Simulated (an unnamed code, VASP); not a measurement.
# NbP2 in two plane-wave programs, part 2 of 2

Wanted: the spread between two codes on one cell, functional and k mesh. The cell is taken from a series of runs on this material, whose earlier steps may have relaxed, scaled, displaced or heated it; both programs get it as it stands.

VASP 6.6.1 and the unnamed code.

So far: The structure; VASP: single point, PBEsol.

## 3. The unnamed code: single point, PBEsol

Level of this step: the unnamed code beside VASP: Kohn-Sham DFT, plane waves, PBEsol (unnamed code).

The unnamed code runs on its default PAW (the set named soft_2) files.

The same cell, functional, mesh and smearing now go to the unnamed code, which takes its cutoff from its data sets.

File input.yaml:

```yaml
crystal:
  lattice:
    - [3.30372992, 0.0, 0.0]
    - [-1.65186496, 4.44400174, 0.0]
    - [0.0, 0.0, 26.44142669]
  atoms:
    - { symbol: P, position: [0.32889009, 0.65778018, 0.28364581] }
    - { symbol: P, position: [0.08540345, 0.17080691, 0.29686608] }
    - { symbol: P, position: [0.77620182, 0.55240364, 0.39082601] }
    - { symbol: P, position: [0.05238527, 0.10477054, 0.44016003] }
    - { symbol: P, position: [0.74304544, 0.48609087, 0.53253727] }
    - { symbol: P, position: [0.49580762, 0.99161524, 0.54630177] }
    - { symbol: P, position: [0.19036719, 0.38073437, 0.62182091] }
    - { symbol: P, position: [0.35313708, 0.70627416, 0.69830897] }
    - { symbol: Nb, position: [0.49080173, 0.98160346, 0.365106] }
    - { symbol: Nb, position: [0.33778536, 0.67557072, 0.46588004] }
    - { symbol: Nb, position: [0.91381395, 0.82762789, 0.61524612] }
    - { symbol: Nb, position: [0.63186971, 0.26373942, 0.68805504] }
hamiltonian:
  xc: pbesol
  pseudopotentials: { kind: paw }
kpoints:
  mp_grid: { grid: [5, 5, 1] }
scf:
  occupations: { method: gaussian, width: 0.05 }
  n_extra_bands: 7
efield:
  axis: 3
  dipole_correction: true
  ramp_width: 0.04
output:
  forces: true
  eigenvalues: true
```

The run is started by

```console
$ dft run input.yaml --threads 4 --pin off --max-ram 9216MiB --backend cpu --events-out ev --progress --plain --runs-dir out
```

Numbers of over 12 decimals in the logs are rounded to 6 here.

The program printed:

```text
scf.n_extra_bands = 7 over 46 filled bands (N_el = 92.0): the run solves 53 bands
Engine: dft, x86_64-unknown-linux-gnu
Pseudopotentials: kind: paw
Pseudopotential: P, paw, valence charge 5, recommended cutoff 420 eV (normal), P.paw
Pseudopotential: Nb, paw, valence charge 13, recommended cutoff 420 eV (normal), Nb.paw
Functional definition: PBEsol
  exchange = pbesol_x
  correlation = pbesol_c
Crystal: 12 atoms, lattice volume = 388.207 Å³
Basis set: ecut = 420 eV, 7579 PW (Γ), exchange–correlation on 48×64×360 points (8 copies of the dense FFT grid, shifted against one another)
Bands: 53, of which v1, the nominal top of the filled ones, is band 46 counted from 1 (45 counted from 0)
Symmetry: 2 space group operations
Space group: Cm (ITA 8), of the structure as read, at distance tolerance 7.3e-5 Å
k-points: 9 of 25 (time reversal used)
Non-local potential: P, projectors of the file, l = 0: 2, l = 1: 2, l = 2: 2
Non-local potential: Nb, projectors of the file, l = 0: 3, l = 1: 2, l = 2: 2, l = 3: 1
PAW form: soft (Blöchl's): semilocal exchange-correlation on the pseudo side does not see the compensation charge
PAW frozen core: P, regenerated for the run's functional, and the local potential with it (the file was generated under x = pbe(κ = 0.804, μ = 0.219515), c = pbe(β = 0.066725))
PAW frozen core: Nb, regenerated for the run's functional, and the local potential with it (the file was generated under x = pbe(κ = 0.804, μ = 0.219515), c = pbe(β = 0.066725))
PAW one-centre angular grid: P, 110 points (default); XC on 64 Gauss nodes
PAW one-centre angular grid: Nb, 590 points (default); XC on 64 Gauss nodes
Initial density: superposition of atomic densities (neutral atoms: chi_scale 0, normalization atom), corrected by the library's trained network
Initial wavefunctions: pseudopotential atomic-orbital guess
Functional: x = pbesol(κ = 0.804, μ = 0.123457), c = pbesol(β = 0.046)
SCF iter   1: F=—  HF=-23907.649205 eV  |F-HF|=—  |Δ(HF+E_count)|=         —  Δρ=7.10e-3  dr2=1.58e0  ethr=1.77e-3  p=0.110 e·Å  D=5.12e-2 V/Å  ΔV_dip=-1.35 eV  dr2_dipole=9.12e-1  V_vac-E_F(+/−)=4.19/5.54 eV  ⟨swp⟩=10.0  Hψ=2588  notcnv=0
efield: sawtooth ramp at fractional position 0.9710 (placed from the atoms, in the widest stretch of the axis that holds none; the zero of the levels goes with the place), width 0.0400; the density the first Hamiltonian is built on has a dipole p = 0.110 e·Å; the dipole correction subtracts the counter field D = 5.12e-2 V/Å, which shifts the + side's vacuum level by -1.35 eV against the − side's; the planar-averaged density in the ramp window peaks in size at 1.4e-5 e/Å³
preconditioner: auto → LDOS  [insulator: Δε(μ)=0.059 eV  Ē_g=6.110 eV  σ=0.050 eV  W_gap=0.59  n_scr=64 (ndim 8)  ℏωp=14.6 eV  f_vac=0.453  D(μ)=5.22/eV (n_scr^D=22)  ε∞_Penn≈6.7  β→1.0]
SCF iter   2: F=—  HF=-23907.685741 eV  |F-HF|=—  |Δ(HF+E_count)|=   3.65e-2  Δρ=7.35e-3  dr2=4.48e0  ethr=1.71e-3  p=0.116 e·Å  D=5.41e-2 V/Å  ΔV_dip=-1.43 eV  dr2_dipole=3.30e0  V_vac-E_F(+/−)=4.16/5.59 eV  ⟨swp⟩=2.6  Hψ=722  notcnv=0  defer=14  recentre
SCF iter   3: F=—  HF=-23907.592329 eV  |F-HF|=—  |Δ(HF+E_count)|=   9.34e-2  Δρ=1.94e-3  dr2=1.47e-1  ethr=1.71e-3  p=0.127 e·Å  D=5.92e-2 V/Å  ΔV_dip=-1.57 eV  dr2_dipole=9.16e-2  V_vac-E_F(+/−)=4.05/5.61 eV  ⟨swp⟩=2.0  Hψ=501  notcnv=0  defer=14
SCF iter   4: F=—  HF=-23907.595977 eV  |F-HF|=—  |Δ(HF+E_count)|=   3.65e-3  Δρ=8.79e-4  dr2=1.89e-2  ethr=1.60e-4  p=0.137 e·Å  D=6.37e-2 V/Å  ΔV_dip=-1.68 eV  dr2_dipole=6.44e-3  V_vac-E_F(+/−)=4.00/5.68 eV  ⟨swp⟩=2.0  Hψ=604  notcnv=0  defer=14
SCF iter   5: F=—  HF=-23907.594315 eV  |F-HF|=—  |Δ(HF+E_count)|=   1.66e-3  Δρ=3.27e-4  dr2=3.34e-3  ethr=2.06e-5  p=0.139 e·Å  D=6.48e-2 V/Å  ΔV_dip=-1.71 eV  dr2_dipole=1.77e-3  V_vac-E_F(+/−)=3.97/5.69 eV  ⟨swp⟩=1.9  Hψ=588  notcnv=0  defer=14
SCF iter   6: F=—  HF=-23907.594282 eV  |F-HF|=—  |Δ(HF+E_count)|=   3.28e-5  Δρ=1.09e-4  dr2=4.80e-4  ethr=3.63e-6  p=0.141 e·Å  D=6.56e-2 V/Å  ΔV_dip=-1.73 eV  dr2_dipole=2.97e-4  V_vac-E_F(+/−)=3.96/5.69 eV  ⟨swp⟩=2.4  Hψ=739  notcnv=0  defer=14
SCF iter   7: F=—  HF=-23907.594279 eV  |F-HF|=—  |Δ(HF+E_count)|=   3.81e-6  Δρ=4.78e-5  dr2=3.44e-5  ethr=5.22e-7  p=0.141 e·Å  D=6.58e-2 V/Å  ΔV_dip=-1.74 eV  dr2_dipole=6.11e-6  V_vac-E_F(+/−)=3.95/5.69 eV  ⟨swp⟩=2.0  Hψ=633  notcnv=0  defer=14
SCF iter   8: F=—  HF=-23907.594425 eV  |F-HF|=—  |Δ(HF+E_count)|=   1.47e-4  Δρ=1.79e-5  dr2=7.73e-6  ethr=3.74e-8  p=0.141 e·Å  D=6.59e-2 V/Å  ΔV_dip=-1.74 eV  dr2_dipole=2.49e-6  V_vac-E_F(+/−)=3.95/5.69 eV  ⟨swp⟩=2.7  Hψ=754  notcnv=0  defer=14
SCF iter   9: F=—  HF=-23907.594426 eV  |F-HF|=—  |Δ(HF+E_count)|=   2.83e-7  Δρ=6.11e-6  dr2=5.46e-7  ethr=8.40e-9  p=0.141 e·Å  D=6.59e-2 V/Å  ΔV_dip=-1.74 eV  dr2_dipole=3.28e-8  V_vac-E_F(+/−)=3.95/5.69 eV  ⟨swp⟩=2.2  Hψ=649  notcnv=0  defer=14
SCF iter  10: F=—  HF=-23907.594426 eV  |F-HF|=—  |Δ(HF+E_count)|=   1.37e-7  Δρ=3.00e-6  dr2=1.25e-7  ethr=1.09e-10  p=0.142 e·Å  D=6.60e-2 V/Å  ΔV_dip=-1.74 eV  dr2_dipole=9.68e-9  V_vac-E_F(+/−)=3.95/5.69 eV  ⟨swp⟩=15.8  Hψ=2447  notcnv=0
SCF iter  11: F=-23907.594426 eV  HF=-23907.594426 eV  |F-HF|=4.29e-9  |Δ(HF+E_count)|=   3.64e-8  Δρ=1.03e-6  dr2=1.48e-8  ethr=1.09e-10  p=0.142 e·Å  D=6.60e-2 V/Å  ΔV_dip=-1.74 eV  dr2_dipole=4.76e-9  V_vac-E_F(+/−)=3.95/5.69 eV  ⟨swp⟩=5.0  Hψ=1638  notcnv=0
SCF 1 converged in 11 iterations: F = -23907.594426 eV  dr2 = 1.48e-8
  greatest PAW one-centre occupation: 0.998 electrons in one spin orbital (limit 2), on the Nb atom at site 8 (counted from 0), in its partial waves of l = 0
SCF converged after 11 iterations
Free energy (F): -23907.594426 eV
Harris-Foulkes:  -23907.594426 eV  (|F-HF|=4.29e-9)
Internal energy: -23907.587328 eV  (E = F + TS)
E sigma→0 (E₀):  -23907.590877 eV
Entropy (-TS):   -0.007098 eV (-0.591 meV/atom)
Fermi energy:    4.029419 eV
Dipole field:    D = 0.066042 V/Å  (p = 0.141685 e·Å, saw-weighted, corrected)
Work function:   Φ+ = 3.9458 eV   Φ− = 5.6921 eV
Levels:          The Fermi level and band energies are counted from a zero that moves with the ramp; work functions are not
--- Per-component energies (eV) ---
  E_band       = -1108.531352
  E_kinetic    = 2143.316810
  E_local      = -68256.414201  (includes V_loc(G=0)·N_el)
  E_nonlocal   = 753.067225
  E_hartree    = 33044.017208
  E_xc         = -1188.659962
  E_vxc        = -1339.300401  (∫ρ·V_xc dr)
  E_paw        = -16502.816365  (= ΣΔE_a)
  E_vpaw       = -494.382207  (= ΣTr[D̂ρ^β])
  E_aug_tail   = 0.000051  (compensation charges beyond the density's cutoff)
  E_efield     = 0.004679  (sawtooth field / dipole correction)
  E_vefield    = -2.833803  (∫n·V_field dr)
  E_ewald      = 26098.773623
  E_core_change = 1.123604  (= ΣΔE_core)
  E_smearing   = -0.007098  (= −TS)
  E_closure    = -0.000000  (closes the sum)
  Σ components = -23907.594426   (vs F -23907.594426, Δ=0.00e0)
--- Forces (eV/Å), atoms counted from 1 ---
  atom   1  P     -0.00000000     0.59045165    -0.65446361
  atom   2  P      0.00000000    -0.71589860     1.12612250
  atom   3  P      0.00000000    -0.11146859     0.09979500
  atom   4  P     -0.00000000     0.13714744    -0.00251582
  atom   5  P     -0.00000000     0.08002626    -0.00082779
  atom   6  P      0.00000000    -0.05556924     0.03898226
  atom   7  P      0.00000000    -0.02516790     0.05292222
  atom   8  P     -0.00000000    -0.03532668    -0.06907625
  atom   9  Nb     0.00000000     0.14120597    -0.15646446
  atom  10  Nb    -0.00000000    -0.00367851    -0.29248742
  atom  11  Nb    -0.00000000    -0.03999649     0.00522235
  atom  12  Nb     0.00000000     0.03827484    -0.14729060
  max |Σ_I F_I| component: 8.16e-5 eV/Å
--- Band table (eV; the first three rows and the last of 9) ---
  k-point 0: bands = [... 42 lower, 3.1371, 3.3773, 3.5128, 4.0730, 4.2431, 4.4663, 4.9292, 5.4220, ... 3 higher]
  k-point 1: bands = [... 42 lower, 3.0688, 3.3506, 3.6079, 3.8139, 4.1079, 4.4676, 4.9862, 5.3599, ... 3 higher]
  k-point 2: bands = [... 42 lower, 3.2648, 3.4051, 3.7321, 4.1979, 4.2283, 4.3326, 4.6580, 4.8384, ... 3 higher]
  k-point 8: bands = [... 42 lower, 2.6767, 2.7616, 3.1281, 3.7757, 3.8613, 4.5855, 5.1015, 5.6829, ... 3 higher]
```

Elapsed: 3.4 s, on 4 threads of AMD EPYC 9R14 (Zen 4), shared host; peak memory 0.83 GiB.

## 4. Side by side

Known differences besides the potentials themselves: the cutoff is 420 eV in the unnamed code and 400 eV in VASP; the unnamed code makes its cores anew for this functional, VASP keeps those of its PBE data sets. Total energies have different zeros and are not compared.

Compared:

| quantity | unnamed code | VASP | difference |
| --- | --- | --- | --- |
| work function, lower of the two faces (eV) | 3.95 | 3.95 | 0.00 |
| work function, higher of the two faces (eV) | 5.69 | 5.69 | +0.01 |

Forces on 9 of the 12 atoms, those with the largest forces and the largest differences (eV/Å; atoms numbered as in POSCAR):

| atom | unnamed code x, y, z | VASP x, y, z |
| --- | --- | --- |
| P1 | 0.000, 0.590, -0.654 | 0.000, 0.586, -0.655 |
| P2 | 0.000, -0.716, 1.126 | 0.000, -0.706, 1.128 |
| P3 | 0.000, -0.111, 0.100 | 0.000, -0.107, 0.100 |
| P4 | 0.000, 0.137, -0.003 | 0.000, 0.132, -0.005 |
| P7 | 0.000, -0.025, 0.053 | 0.000, -0.015, 0.060 |
| P8 | 0.000, -0.035, -0.069 | 0.000, -0.045, -0.078 |
| Nb9 | 0.000, 0.141, -0.156 | 0.000, 0.135, -0.145 |
| Nb10 | 0.000, -0.004, -0.292 | 0.000, -0.002, -0.301 |
| Nb12 | 0.000, 0.038, -0.147 | 0.000, 0.043, -0.144 |

The forces differ by 5.2 meV/Å r.m.s., which is 1.9 % of the r.m.s. force of 0.28 eV/Å (both taken over all components).

## 5. What the set-up changes

Further runs change the set-up of one program: the unnamed code's method, potentials or start, or VASP's data sets, cutoff or form of LDA. The table gives the unnamed code less VASP for each quantity, since a change that brings one quantity closer may part another.

| run | r.m.s. force difference (meV/Å) | work function, lower of the two faces (eV) | work function, higher of the two faces (eV) |
| --- | --- | --- | --- |
| as above | 5.2 | -3.9e-4 | 0.0059 |
| VASP with the data sets P_GW and Nb_sv_GW and a cutoff of 570 eV | 5.3 | -9.0e-5 | 0.0012 |
| VASP with the data sets P_h and Nb_sv and a cutoff of 630 eV | 3.2 | -0.0030 | 0.0033 |

## 6. Results

| Property | Result |
| --- | --- |
| r.m.s. force difference (single point, PBEsol) | 1.9 % of the r.m.s. force |

The r.m.s. force difference is 1.9 % of the r.m.s. force (single point, PBEsol), within the 3 % picked in this series as the mark of a large difference. Single point, PBEsol, VASP with the data sets P_GW and Nb_sv_GW and a cutoff of 570 eV: the difference in work function, lower of the two faces goes from -3.9e-4 to -9.0e-5 eV; the difference in work function, higher of the two faces goes from 0.0059 to 0.0012 eV. Single point, PBEsol, VASP with the data sets P_h and Nb_sv and a cutoff of 630 eV: r.m.s. force difference goes from 5.2 to 3.2 meV/Å; the difference in work function, lower of the two faces goes from -3.9e-4 to -0.0030 eV; the difference in work function, higher of the two faces goes from 0.0059 to 0.0033 eV. Such differences can come from data sets, numerical settings and the points named under the comparisons, not from the functional's error against experiment.

[Lines on the potential files, build, host, timing and source positions are cut from VASP's logs without a mark.]

[Logs are printed without paths, hosts, clocks, repeated set-up lines and the standing remarks that a program may print on its own settings, such as how far it seeks lower states.]

[Hosts, paths, dates, database ids (printed as entryN), source tags and the programs' standing remarks are cut or masked in the printed files.]
